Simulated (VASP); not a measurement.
# CrPbO3 (Pm-3m) in VASP: a series of runs

The runs below take CrPbO3 through single point, with PBEsol+U.

Program: VASP 6.6.1. These are calculated values, not measurements. Logs are shortened: lines on timing, memory, paths and dates and some standing lists are left out, and cuts for length are marked.

### 1 The cell of the first run

Symmetry: Pm-3m, No. 221, cubic system. Conventional cell: a = 3.917 Å, b = 3.917 Å, c = 3.917 Å, α = 90.00°, β = 90.00°, γ = 90.00°. Cr (site symmetry m-3m) has 6 O at 1.96 Å within 2.6 Å. Within 3.7 Å of Pb (site symmetry m-3m) lie 12 O at 2.77 Å and 8 Cr at 3.39 Å. Within 2.6 Å of O (site symmetry 4/mmm) lie 2 Cr at 1.96 Å.

### 2 Single point, PBEsol+U, collinear spin, ferromagnetic start

INCAR reads:

```
  PREC = Accurate
  ENCUT = 520
  EDIFF = 1E-6
  ISMEAR = 0
  SIGMA = 0.1
  LREAL = F
  LASPH = T
  NELM = 150
  ALGO = Normal
  ISIF = 2
  LWAVE = F
  LCHARG = F
  ISPIN = 2
  MAGMOM = 3 0 0 0 0
  LORBIT = 11
  LMAXMIX = 4
  LDAU = T
  LDAUTYPE = 2
  LDAUL = 2 -1 -1
  LDAUU = 5 0 0
  LDAUJ = 0 0 0
  LDAUPRINT = 1
  GGA = PS
  NBANDS = 34
```

KPOINTS reads:

```
regular mesh
0
Gamma
  6 6 6
```

POSCAR reads:

```
CrPbO3
1.0
    3.9170570000      0.0000000000      0.0000000000
    0.0000000000      3.9170570000      0.0000000000
    0.0000000000      0.0000000000      3.9170570000
Cr Pb O
1 1 3
Direct
    0.0000000000      0.0000000000      0.0000000000
    0.5000000000      0.5000000000      0.5000000000
    0.0000000000      0.0000000000      0.5000000000
    0.0000000000      0.5000000000      0.0000000000
    0.5000000000      0.0000000000      0.0000000000
```

Potentials or basis: VASP PAW PBE potentials, release 64 (Cr_pv, Pb_d, O).

Run with:

```console
$ cat potpaw_PBE.64/Cr_pv/POTCAR potpaw_PBE.64/Pb_d/POTCAR potpaw_PBE.64/O/POTCAR > POTCAR
$ mpirun -np 1 vasp_std > vasp.out
```

OUTCAR:

```text
PREC = Accurate
   ENCUT = 520
   EDIFF = 1E-6
   ISMEAR = 0
   LREAL = F
   LASPH = T
   NELM = 150
   ISIF = 2
   ISPIN = 2
   LORBIT = 11
   GGA = PS

 ion  position               nearest neighbor table
   1  0.000  0.000  0.000-   3 1.96   4 1.96   5 1.96   3 1.96   4 1.96   5 1.96   2 3.39   2 3.39
                             2 3.39   2 3.39   2 3.39   2 3.39   2 3.39   2 3.39
   2  0.500  0.500  0.500-   3 2.77   4 2.77   5 2.77   4 2.77   5 2.77   3 2.77   5 2.77   5 2.77
                             3 2.77   4 2.77   4 2.77   3 2.77   1 3.39   1 3.39   1 3.39   1 3.39
   3  0.000  0.000  0.500-   1 1.96   1 1.96   2 2.77   2 2.77   2 2.77   2 2.77
   4  0.000  0.500  0.000-   1 1.96   1 1.96   2 2.77   2 2.77   2 2.77   2 2.77
   5  0.500  0.000  0.000-   1 1.96   1 1.96   2 2.77   2 2.77   2 2.77   2 2.77

  LATTYP: Found a simple cubic cell.
 ALAT       =     3.9170570000

  Lattice vectors:

 A1 = (   3.9170570000,   0.0000000000,   0.0000000000)
 A2 = (   0.0000000000,   3.9170570000,   0.0000000000)
 A3 = (   0.0000000000,   0.0000000000,   3.9170570000)

Analysis of symmetry for initial positions (statically):
=====================================================================
 Subroutine PRICEL returns:
 Original cell was already a primitive cell.

 Routine SETGRP: Setting up the symmetry group for a
 simple cubic supercell.

 Subroutine GETGRP returns: Found 48 space group operations
 (whereof 48 operations were pure point group operations)
 out of a pool of 48 trial point group operations.

The static configuration has the point symmetry O_h .

Analysis of symmetry for dynamics (positions and initial velocities):
=====================================================================
 Subroutine PRICEL returns:
 Original cell was already a primitive cell.

 Routine SETGRP: Setting up the symmetry group for a
 simple cubic supercell.

 Subroutine GETGRP returns: Found 48 space group operations
 (whereof 48 operations were pure point group operations)
 out of a pool of 48 trial point group operations.

The dynamic configuration has the point symmetry O_h .

Analysis of structural, dynamic, and magnetic symmetry:
=====================================================================
 Subroutine PRICEL returns:
 Original cell was already a primitive cell.

 Routine SETGRP: Setting up the symmetry group for a
 simple cubic supercell.

 Subroutine GETGRP returns: Found 48 space group operations
 (whereof 48 operations were pure point group operations)
[... 177 lines left out ...]
  o =  0.8832  v =  1.0000  0.0000  0.0000  0.0000  0.0000  0.0000  0.0000  0.0000  0.0000  0.0000      0.0000  0.0000  0.0000  0.0000  0.0000  0.0000  0.0000  0.0000  0.0000  0.0000

 number of electron      43.9999999 magnetization       2.0263050

 Free energy of the ion-electron system (eV)
  ---------------------------------------------------
  ext. energy  EPLUGINS =         0.00000000
  ---------------------------------------------------
  free energy    TOTEN  =       -33.66899227 eV

  energy without entropy =      -33.65619649  energy(sigma->0) =      -33.66259438

 E-fermi :   5.8375     XC(G=0): -11.9436

 val. band max:        5.7888031154   @ k =   0.5000   0.3333   0.0000
 cond. band min:       5.8453438070   @ k =   0.5000   0.5000   0.5000
 fundamental gap:      0.0565406916
 Fermi energy:         5.8374890162

 spin component 1

 k-point     1 :       0.0000    0.0000    0.0000
  band No.  band energies     occupation
      1     -38.1110      1.00000
      2     -38.1109      1.00000
      3     -38.1109      1.00000
      4     -12.0688      1.00000
      5     -10.6242      1.00000
      6     -10.6242      1.00000
[... 729 lines left out ...]
     33      16.8749      0.00000
     34      21.1252      0.00000
 Fermi energy:         5.8374890162

 spin component 2

 k-point     1 :       0.0000    0.0000    0.0000
  band No.  band energies     occupation
      1     -35.3827      1.00000
      2     -35.3827      1.00000
      3     -35.3827      1.00000
      4     -12.2854      1.00000
      5     -10.8439      1.00000
      6     -10.8439      1.00000
[... 729 lines left out ...]
     33      17.1832      0.00000
     34      21.4128      0.00000

------------------------ aborting loop because EDIFF is reached ----------------------------------------

  FORCE on cell =-STRESS in cart. coord.  units (eV):
  Direction    XX          YY          ZZ          XY          YZ          ZX
  --------------------------------------------------------------------------------------
  -------------------------------------------------------------------------------------
  Total       -1.9194228     -1.9194228     -1.9194228     -0.0000000      0.0000000     -0.0000000
  in kB      -51.1683659    -51.1683659    -51.1683659     -0.0000000      0.0000000     -0.0000000
  external PRESSURE =     -51.1683659 kB  Pullay stress =       0.0000000 kB

 VOLUME and BASIS-vectors are now :
 -----------------------------------------------------------------------------
  energy-cutoff  :      520.00
  volume of cell :       60.10
      direct lattice vectors                 reciprocal lattice vectors
     3.917057000  0.000000000  0.000000000     0.255293706  0.000000000  0.000000000
     0.000000000  3.917057000  0.000000000     0.000000000  0.255293706  0.000000000
     0.000000000  0.000000000  3.917057000     0.000000000  0.000000000  0.255293706

 POSITION                                       TOTAL-FORCE (eV/Angst)
 -----------------------------------------------------------------------------------
      0.00000      0.00000      0.00000         0.000000      0.000000      0.000000
      1.95853      1.95853      1.95853         0.000000      0.000000      0.000000
      0.00000      0.00000      1.95853         0.000000      0.000000      0.000000
      0.00000      1.95853      0.00000         0.000000      0.000000      0.000000
      1.95853      0.00000      0.00000         0.000000      0.000000      0.000000
 -----------------------------------------------------------------------------------
    total drift:                                0.000000     -0.000000      0.000000

  FREE ENERGIE OF THE ION-ELECTRON SYSTEM (eV)
  ---------------------------------------------------
  free  energy   TOTEN  =       -33.6689922733 eV

  energy  without entropy=      -33.6561964895  energy(sigma->0) =      -33.66259438

 total charge

# of ion       s       p       d       tot
------------------------------------------
    1        0.319   6.398   3.942  10.659
    2        1.453   0.379   9.863  11.694
    3        1.567   3.395   0.000   4.962
    4        1.567   3.395   0.000   4.962
    5        1.567   3.395   0.000   4.962
--------------------------------------------------
tot          6.471  16.963  13.804  37.238

 magnetization (x)

# of ion       s       p       d       tot
------------------------------------------
    1        0.011   0.021   2.616   2.648
    2       -0.080   0.019  -0.003  -0.064
    3       -0.005  -0.184   0.000  -0.189
    4       -0.005  -0.184   0.000  -0.189
    5       -0.005  -0.184   0.000  -0.189
--------------------------------------------------
tot         -0.084  -0.512   2.614   2.018
```

It took 44 s on 1 thread of Intel Xeon 6975P-C (Granite Rapids), shared host; peak memory 0.23 GiB.

Results:

* Free energy: -33.6690 eV
* Pressure: -5.1 GPa
* Band gap on the k mesh: zero (filled and empty bands overlap)
* Net moment: 2.03 μB per cell
* Site moments: Cr +2.65; Pb -0.06; O -0.19 μB
* Valence electrons inside the program's atomic spheres: Cr 10.66; Pb 11.69; O 4.96

Eigenvalues of the final occupation matrices:
```tsv
site	spin	trace	eigenvalues
site 1 d	1	3.30	0.32 0.32 0.88 0.88 0.88
site 1 d	2	0.68	0.07 0.07 0.07 0.24 0.24
```

Caveat: the cell stands under tension; the PAW data sets were made with another functional, which shifts forces and pressure a little; spin-orbit coupling is left out, which moves the levels of the heavy elements; a cell with one magnetic atom can't hold antiferromagnetic order, which such compounds often take. The state reached can hang on the start; a lower one may exist.

### 3 Single point, PBEsol+U, collinear spin, ferromagnetic start

INCAR reads:

```
  PREC = Accurate
  ENCUT = 520
  EDIFF = 1E-6
  ISMEAR = 0
  SIGMA = 0.1
  LREAL = False
  LASPH = True
  NELM = 150
  ALGO = Normal
  ISIF = 2
  LWAVE = False
  LCHARG = False
  ISPIN = 2
  MAGMOM = 3 0 0 0 0
  LORBIT = 11
  LMAXMIX = 4
  LDAU = True
  LDAUTYPE = 2
  LDAUL = 2 -1 -1
  LDAUU = 7 0 0
  LDAUJ = 0 0 0
  LDAUPRINT = 1
  GGA = PS
  NBANDS = 34
```

KPOINTS is that of step 2.

POSCAR is that of step 2.

Potentials or basis: VASP PAW PBE potentials, release 64 (Cr_pv, Pb_d, O).

Run with:

```console
$ cat potpaw_PBE.64/Cr_pv/POTCAR potpaw_PBE.64/Pb_d/POTCAR potpaw_PBE.64/O/POTCAR > POTCAR
$ mpirun -np 1 vasp_std > vasp.out
```

OUTCAR:

```text
PREC = Accurate
   ENCUT = 520
   EDIFF = 1E-6
   ISMEAR = 0
   LREAL = False
   LASPH = True
   NELM = 150
   ISIF = 2
   ISPIN = 2
   LORBIT = 11
   GGA = PS

 ion  position               nearest neighbor table
   1  0.000  0.000  0.000-   3 1.96   4 1.96   5 1.96   3 1.96   4 1.96   5 1.96   2 3.39   2 3.39
                             2 3.39   2 3.39   2 3.39   2 3.39   2 3.39   2 3.39
   2  0.500  0.500  0.500-   3 2.77   4 2.77   5 2.77   4 2.77   5 2.77   3 2.77   5 2.77   5 2.77
                             3 2.77   4 2.77   4 2.77   3 2.77   1 3.39   1 3.39   1 3.39   1 3.39
   3  0.000  0.000  0.500-   1 1.96   1 1.96   2 2.77   2 2.77   2 2.77   2 2.77
   4  0.000  0.500  0.000-   1 1.96   1 1.96   2 2.77   2 2.77   2 2.77   2 2.77
   5  0.500  0.000  0.000-   1 1.96   1 1.96   2 2.77   2 2.77   2 2.77   2 2.77

  LATTYP: Found a simple cubic cell.
 ALAT       =     3.9170570000

  Lattice vectors:

 A1 = (   3.9170570000,   0.0000000000,   0.0000000000)
 A2 = (   0.0000000000,   3.9170570000,   0.0000000000)
 A3 = (   0.0000000000,   0.0000000000,   3.9170570000)

Analysis of symmetry for initial positions (statically):
[... 1724 lines left out ...]
  Total       -0.5200618     -0.5200618     -0.5200618      0.0000000     -0.0000000      0.0000000
  in kB      -13.8639146    -13.8639146    -13.8639146      0.0000000     -0.0000000      0.0000000
  external PRESSURE =     -13.8639146 kB  Pullay stress =       0.0000000 kB

 VOLUME and BASIS-vectors are now :
 -----------------------------------------------------------------------------
  energy-cutoff  :      520.00
  volume of cell :       60.10
      direct lattice vectors                 reciprocal lattice vectors
     3.917057000  0.000000000  0.000000000     0.255293706  0.000000000  0.000000000
     0.000000000  3.917057000  0.000000000     0.000000000  0.255293706  0.000000000
     0.000000000  0.000000000  3.917057000     0.000000000  0.000000000  0.255293706

 POSITION                                       TOTAL-FORCE (eV/Angst)
 -----------------------------------------------------------------------------------
      0.00000      0.00000      0.00000         0.000000      0.000000      0.000000
      1.95853      1.95853      1.95853         0.000000      0.000000      0.000000
      0.00000      0.00000      1.95853         0.000000      0.000000      0.000000
      0.00000      1.95853      0.00000         0.000000      0.000000      0.000000
      1.95853      0.00000      0.00000         0.000000      0.000000      0.000000
 -----------------------------------------------------------------------------------
    total drift:                                0.000000     -0.000000      0.000000

  FREE ENERGIE OF THE ION-ELECTRON SYSTEM (eV)
  ---------------------------------------------------
  free  energy   TOTEN  =       -32.4767040769 eV

  energy  without entropy=      -32.4635327653  energy(sigma->0) =      -32.47011842

 total charge

# of ion       s       p       d       tot
------------------------------------------
    1        0.319   6.401   3.941  10.661
    2        1.435   0.386   9.863  11.685
    3        1.568   3.398   0.000   4.966
    4        1.568   3.398   0.000   4.966
    5        1.568   3.398   0.000   4.966
--------------------------------------------------
tot          6.458  16.982  13.804  37.244

 magnetization (x)

# of ion       s       p       d       tot
------------------------------------------
    1        0.012   0.023   2.800   2.835
    2       -0.096   0.023  -0.003  -0.076
    3       -0.006  -0.226   0.000  -0.231
    4       -0.006  -0.226   0.000  -0.231
    5       -0.006  -0.226   0.000  -0.231
--------------------------------------------------
tot         -0.101  -0.631   2.797   2.065
```

OSZICAR:

```text
N       E                     dE             d eps       ncg     rms          rms(c)
DAV:   1     0.536317245954E+03    0.53632E+03   -0.22009E+04  2728   0.154E+03
DAV:   2     0.164820362378E+02   -0.51984E+03   -0.47712E+03  2922   0.442E+02
DAV:   3    -0.386115538763E+02   -0.55094E+02   -0.53385E+02  3216   0.157E+02
DAV:   4    -0.405281863628E+02   -0.19166E+01   -0.19068E+01  3320   0.300E+01
DAV:   5    -0.405820844884E+02   -0.53898E-01   -0.53859E-01  3482   0.536E+00    0.282E+01
DAV:   6    -0.361882213223E+02    0.43939E+01   -0.81646E+01  3240   0.599E+01    0.321E+01
DAV:   7    -0.324828682129E+02    0.37054E+01   -0.32679E+01  3002   0.528E+01    0.124E+01
DAV:   8    -0.323237042010E+02    0.15916E+00   -0.23420E+00  3124   0.964E+00    0.473E+00
DAV:   9    -0.324663809136E+02   -0.14268E+00   -0.16774E+00  3208   0.772E+00    0.402E+00
DAV:  10    -0.324724122569E+02   -0.60313E-02   -0.21116E-01  3640   0.337E+00    0.169E+00
DAV:  11    -0.324727962503E+02   -0.38399E-03   -0.39498E-02  3128   0.197E+00    0.634E-01
DAV:  12    -0.324749203065E+02   -0.21241E-02   -0.56079E-03  3050   0.477E-01    0.283E-01
DAV:  13    -0.324759209316E+02   -0.10006E-02   -0.73848E-04  3548   0.205E-01    0.134E-01
DAV:  14    -0.324766902707E+02   -0.76934E-03   -0.58372E-04  3444   0.200E-01    0.746E-02
DAV:  15    -0.324767057521E+02   -0.15481E-04   -0.29320E-04  2924   0.137E-01    0.411E-02
DAV:  16    -0.324767031840E+02    0.25682E-05   -0.18751E-05  3460   0.314E-02    0.196E-02
DAV:  17    -0.324767040769E+02   -0.89293E-06   -0.38238E-06  2608   0.161E-02
   1 F= -.32476704E+02 E0= -.32470118E+02  d E =-.131713E-01  mag=     2.0434
```

stdout:

```text
POSCAR found type information on POSCAR CrPbO
 POSCAR found :  3 types and       5 ions
 scaLAPACK will be used
 -----------------------------------------------------------------------------
|                                                                             |
|                                                                             |
|     You enforced a specific xc type in the INCAR file but a different       |
|     I HOPE YOU KNOW WHAT YOU ARE DOING!                                     |
|                                                                             |
 -----------------------------------------------------------------------------

 LDA part: xc-table for (Slater+PW92), standard interpolation
 POSCAR, INCAR and KPOINTS ok, starting setup
 FFT: planning ... GRIDC
 FFT: planning ... GRID_SOFT
 FFT: planning ... GRID
 WAVECAR not read
 entering main loop
```

Wall time 39 s (1 thread of Intel Xeon 6975P-C (Granite Rapids), shared host); peak memory 0.22 GiB.

Results:

| Property | Result |
| --- | --- |
| Free energy | -32.4767 eV |
| Pressure | -1.4 GPa |
| Net moment | 2.04 μB per cell |
| Site moments | Cr +2.83; Pb -0.08; O -0.23 μB |
| Valence electrons inside the program's atomic spheres | Cr 10.66; Pb 11.69; O 4.97 |

Eigenvalues of the final occupation matrices:
| site | spin | trace | eigenvalues |
| --- | --- | --- | --- |
| site 1 d | 1 | 3.39 | 0.30 0.30 0.93 0.93 0.93 |
| site 1 d | 2 | 0.58 | 0.05 0.05 0.05 0.21 0.21 |

Caveat: the PAW data sets were made with another functional, which shifts forces and pressure a little; spin-orbit coupling is left out, which moves the levels of the heavy elements; a cell with one magnetic atom can't hold antiferromagnetic order, which such compounds often take.
